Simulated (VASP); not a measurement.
# LiHf4Si4O16 (a cell with a defect) in VASP: notebook, part 2 of 2

VASP 6.6.1. The steps go on from the part before.

### 4 Single point, PBE

File INCAR:

```
PREC = Accurate
ENCUT = 650
EDIFF = 1E-6
ISMEAR = -1
SIGMA = 0.01
LREAL = Auto
LASPH = T
NELM = 120
ALGO = Normal
ISIF = 2
LWAVE = F
LCHARG = F
GGA = PE
NELECT = 154.0
NBANDS = 96
GGA_COMPAT = F
ISYM = -1
```

File KPOINTS:

```
explicit points
1
Reciprocal
  0.25000000   0.25000000   0.25000000 1
```

File POSCAR:

```
LiHf4Si4O16
1.0
    6.6465279200      0.0000000000      0.0000000000
    0.0000000000      6.6465279200      0.0000000000
    0.0000000000      0.0000000000      6.0147349600
Hf Si O Li
4 4 16 1
Direct
    0.0014091568     -0.0025404241     -0.0083353631
    0.4951270858      0.5034079508      0.5073495375
    0.0136457713      0.5140011508      0.2491286831
    0.4996736702      0.0002914304      0.7493921228
   -0.0041098150      0.4978354172      0.7492114000
    0.4854254791     -0.0129175716      0.2494809846
    0.0011052387      0.0023224156      0.4998231876
    0.5017863522      0.5018644381     -0.0010484252
    0.0027071277      0.8215462367      0.3152857129
    0.4993097208      0.3165699483      0.8183585865
    0.1829735788      0.5020646930      0.5702854777
    0.6796356014      0.0038702914      0.0771768005
    0.3103366186     -0.0059399435      0.0632626379
    0.8142633365      0.4987390469      0.5646734266
   -0.0037040392      0.1888333300      0.3193454097
    0.5039112211      0.6869309894      0.8211276196
    0.3199247826      0.5026006120      0.1821373689
    0.8147867676     -0.0001706154      0.6792094792
   -0.0011699342      0.6840172876      0.9292060311
    0.5009541884      0.1804546696      0.4233074303
   -0.0036193333      0.3153303537      0.9327431778
    0.4913846807      0.8111656289      0.4347165781
    0.1852947907      0.0029282958      0.6786510174
    0.6872693615      0.4957914929      0.1805288192
    0.7325007972      0.2334971008      0.2523135284
```

Potentials or basis: VASP PAW PBE potentials, release 64 (Hf_pv, Si, O, Li_sv).

Launch:

```sh
cat potpaw_PBE.64/Hf_pv/POTCAR potpaw_PBE.64/Si/POTCAR potpaw_PBE.64/O/POTCAR potpaw_PBE.64/Li_sv/POTCAR > POTCAR
mpirun -np 1 vasp_std > vasp.out
```

OUTCAR:

```text
PREC = Accurate
   ENCUT = 650
   EDIFF = 1E-6
   ISMEAR = -1
   LREAL = Auto
   LASPH = T
   NELM = 120
   ISIF = 2
   GGA = PE
   NELECT = 154.0
   ISYM = -1

 ion  position               nearest neighbor table
   1  0.001  0.997  0.992-  13 2.10  19 2.12  21 2.14  12 2.20  23 2.24  18 2.25   9 2.27  15 2.35
                            25 2.85   7 2.96   7 3.06   3 3.57   4 3.62   4 3.64   3 3.77
   2  0.495  0.503  0.507-  22 2.09  11 2.11  14 2.15  20 2.21  10 2.25  16 2.25  17 2.28  24 2.34
                            25 2.84   8 2.96   8 3.06   3 3.56   4 3.61   4 3.65   3 3.78
   3  0.014  0.514  0.249-  17 2.08   9 2.08  15 2.21  24 2.21  19 2.23  11 2.24  14 2.32  21 2.32
                            25 2.64   5 3.01   5 3.01   2 3.56   1 3.57   1 3.77   2 3.78
   4  0.500  0.000  0.749-  16 2.13  23 2.13  18 2.14  10 2.14  13 2.27  22 2.27  20 2.30  12 2.31
                             6 3.01   6 3.01   2 3.61   1 3.62   1 3.64   2 3.65
   5  0.996  0.498  0.749-  14 1.64  21 1.64  19 1.64  11 1.64   3 3.01   3 3.01
   6  0.485  0.987  0.249-  22 1.62  13 1.62  12 1.66  20 1.66  25 2.32   4 3.01   4 3.01
   7  0.001  0.002  0.500-  23 1.63   9 1.64  18 1.64  15 1.65  25 2.79   1 2.96   1 3.06
   8  0.502  0.502  0.999-  16 1.63  17 1.64  10 1.64  24 1.65  25 2.80   2 2.96   2 3.06
   9  0.003  0.822  0.315-   7 1.64   3 2.08   1 2.27
  10  0.499  0.317  0.818-   8 1.64   4 2.14   2 2.25
  11  0.183  0.502  0.570-   5 1.64   2 2.11   3 2.24
  12  0.680  0.004  0.077-   6 1.66  25 1.89   1 2.20   4 2.31
  13  0.310  0.994  0.063-   6 1.62   1 2.10   4 2.27
  14  0.814  0.499  0.565-   5 1.64   2 2.15   3 2.32
  15  0.996  0.189  0.319-   7 1.65  25 1.82   3 2.21   1 2.35
  16  0.504  0.687  0.821-   8 1.63   4 2.13   2 2.25
  17  0.320  0.503  0.182-   8 1.64   3 2.08   2 2.28
  18  0.815  1.000  0.679-   7 1.64   4 2.14   1 2.25
  19  0.999  0.684  0.929-   5 1.64   1 2.12   3 2.23
  20  0.501  0.180  0.423-   6 1.66  25 1.88   2 2.21   4 2.30
  21  0.996  0.315  0.933-   5 1.64   1 2.14   3 2.32
  22  0.491  0.811  0.435-   6 1.62   2 2.09   4 2.27
  23  0.185  0.003  0.679-   7 1.63   4 2.13   1 2.24
  24  0.687  0.496  0.181-   8 1.65  25 1.82   3 2.21   2 2.34
  25  0.733  0.233  0.252-  24 1.82  15 1.82  20 1.88  12 1.89   6 2.32   3 2.64   7 2.79   8 2.80
                             2 2.84   1 2.85

IMPORTANT INFORMATION: All symmetrisations will be switched off!
NOSYMM: (Re-)initialisation of all symmetry stuff for point group C_1.

----------------------------------------------------------------------------------------

[... 132 lines left out ...]
   NGX = 27   NGY = 27   NGZ = 25

 number of electron     153.9999998 magnetization

 Free energy of the ion-electron system (eV)
  ---------------------------------------------------
  ext. energy  EPLUGINS =         0.00000000
  ---------------------------------------------------
  free energy    TOTEN  =      -226.04482187 eV

  energy without entropy =     -226.04482187  energy(sigma->0) =     -226.04482187

 E-fermi :   3.2527     XC(G=0): -10.9962

 val. band max:        3.0034829527   @ k =   0.2500   0.2500   0.2500
 cond. band min:       8.6659604909   @ k =   0.2500   0.2500   0.2500
 fundamental gap:      5.6624775382
 Fermi energy:         3.2527085802

 k-point     1 :       0.2500    0.2500    0.2500
  band No.  band energies     occupation
      1     -39.3846      2.00000
      2     -26.1717      2.00000
      3     -26.1521      2.00000
      4     -26.1233      2.00000
      5     -26.1081      2.00000
      6     -26.0886      2.00000
[... 81 lines left out ...]
     88      10.2218      0.00000
     89      10.3642      0.00000
 [bands above 89 left out]

------------------------ aborting loop because EDIFF is reached ----------------------------------------

  FORCE on cell =-STRESS in cart. coord.  units (eV):
  Direction    XX          YY          ZZ          XY          YZ          ZX
  --------------------------------------------------------------------------------------
  -------------------------------------------------------------------------------------
  Total       -6.3563040     -6.3284539     -9.2731284      0.4682375      0.1834371      0.8938481
  in kB      -38.3273754    -38.1594446    -55.9153043      2.8233884      1.1060928      5.3897439
  external PRESSURE =     -44.1340414 kB  Pullay stress =       0.0000000 kB

 VOLUME and BASIS-vectors are now :
 -----------------------------------------------------------------------------
  energy-cutoff  :      650.00
  volume of cell :      265.71
      direct lattice vectors                 reciprocal lattice vectors
     6.646527920  0.000000000  0.000000000     0.150454495  0.000000000  0.000000000
     0.000000000  6.646527920  0.000000000     0.000000000  0.150454495  0.000000000
     0.000000000  0.000000000  6.014734960     0.000000000  0.000000000  0.166258365

 POSITION                                       TOTAL-FORCE (eV/Angst)
 -----------------------------------------------------------------------------------
      0.00937      6.62964      5.96460         0.033454     -0.018117     -0.013155
      3.29088      3.34592      3.05157        -0.022605      0.039893      0.023937
      0.09070      3.41632      1.49844         0.034792      0.035844     -0.000482
      3.32109      0.00194      4.50739        -0.018005     -0.014227     -0.000118
      6.61921      3.30888      4.50631         0.010839      0.000983      0.001940
      3.22639      6.56067      1.50056        -0.011966     -0.014982     -0.007998
[... 17 lines left out ...]
      4.56795      3.29529      1.08583         0.093112      0.029602      0.094098
      4.86859      1.55194      1.51760         0.007929      0.003641      0.003551
 -----------------------------------------------------------------------------------
    total drift:                                0.001116     -0.012470     -0.002980

  FREE ENERGIE OF THE ION-ELECTRON SYSTEM (eV)
  ---------------------------------------------------
  free  energy   TOTEN  =      -226.0448218653 eV

  energy  without entropy=     -226.0448218653  energy(sigma->0) =     -226.04482187
```

OSZICAR:

```text
N       E                     dE             d eps       ncg     rms          rms(c)
DAV:   1     0.117950037158E+04    0.11795E+04   -0.96927E+04   192   0.189E+03
DAV:   2    -0.169720496706E+03   -0.13492E+04   -0.13094E+04   232   0.439E+02
DAV:   3    -0.256501027977E+03   -0.86781E+02   -0.86345E+02   240   0.106E+02
DAV:   4    -0.259219063466E+03   -0.27180E+01   -0.27123E+01   336   0.158E+01
DAV:   5    -0.259417415526E+03   -0.19835E+00   -0.19833E+00   272   0.210E+00    0.954E+01
DAV:   6    -0.226185680599E+03    0.33232E+02   -0.14555E+02   232   0.383E+01    0.781E+01
DAV:   7    -0.226099967685E+03    0.85713E-01   -0.94678E+00   240   0.101E+01    0.536E+01
DAV:   8    -0.226155551681E+03   -0.55584E-01   -0.16176E+00   232   0.505E+00    0.145E+01
DAV:   9    -0.226045104337E+03    0.11045E+00   -0.61721E-01   224   0.281E+00    0.350E+00
DAV:  10    -0.226044467785E+03    0.63655E-03   -0.31402E-02   232   0.713E-01    0.716E-01
DAV:  11    -0.226044496882E+03   -0.29098E-04   -0.32292E-03   232   0.266E-01    0.307E-01
DAV:  12    -0.226044734210E+03   -0.23733E-03   -0.88473E-04   248   0.112E-01    0.103E-01
DAV:  13    -0.226044795611E+03   -0.61401E-04   -0.14067E-04   272   0.507E-02    0.121E-01
DAV:  14    -0.226044818787E+03   -0.23177E-04   -0.53160E-05   208   0.295E-02    0.125E-02
DAV:  15    -0.226044821578E+03   -0.27913E-05   -0.78279E-06   256   0.977E-03    0.289E-02
DAV:  16    -0.226044821865E+03   -0.28684E-06   -0.15296E-06   120   0.557E-03
   1 F= -.22604482E+03 E0= -.22604482E+03  d E =-.777999E-11
```

stdout:

```text
POSCAR found type information on POSCAR HfSiO Li
 POSCAR found :  4 types and      25 ions
 scaLAPACK will be used
 LDA part: xc-table for (Slater+PW92), standard interpolation
 POSCAR, INCAR and KPOINTS ok, starting setup
 FFT: planning ... GRIDC
 FFT: planning ... GRID_SOFT
 FFT: planning ... GRID
 WAVECAR not read
 entering main loop
 the old and the new charge density differ
 old charge density:   155.00000 new  154.00000
    0.954E+01
```

It took 72 s on 1 thread of AMD EPYC 7R13 (Zen 3), shared host; peak memory 0.36 GiB.

Results:

```
Free energy   : -226.0448 eV
Largest force : 0.196 eV/Å
```

Forces in eV/Å, atoms in the order of the input:
```
Hf   0.033 -0.018 -0.013
Hf  -0.023  0.040  0.024
Hf   0.035  0.036  0.000
Hf  -0.018 -0.014  0.000
Si   0.011  0.001  0.002
Si  -0.012 -0.015 -0.008
Si   0.013 -0.002 -0.003
Si  -0.002  0.003 -0.003
O    0.006 -0.141 -0.135
O   -0.002 -0.111 -0.130
O    0.124  0.003 -0.135
O    0.099 -0.015 -0.136
O   -0.135  0.004 -0.136
O   -0.124  0.002 -0.112
O    0.029  0.100 -0.102
O   -0.007  0.123 -0.141
O   -0.139  0.006  0.133
O   -0.117  0.001  0.134
O    0.007  0.125  0.140
O   -0.011  0.101  0.128
O    0.003 -0.125  0.119
O    0.008 -0.136  0.138
O    0.120 -0.002  0.137
O    0.093  0.030  0.094
Li   0.008  0.004  0.004
```

Caveat: the cell carries a net charge on a neutralising background, which shifts energy and pressure; the cell is charged against a uniform background, so pressure and absolute levels hang on convention; spin-orbit coupling is left out, which moves the levels of the heavy elements.
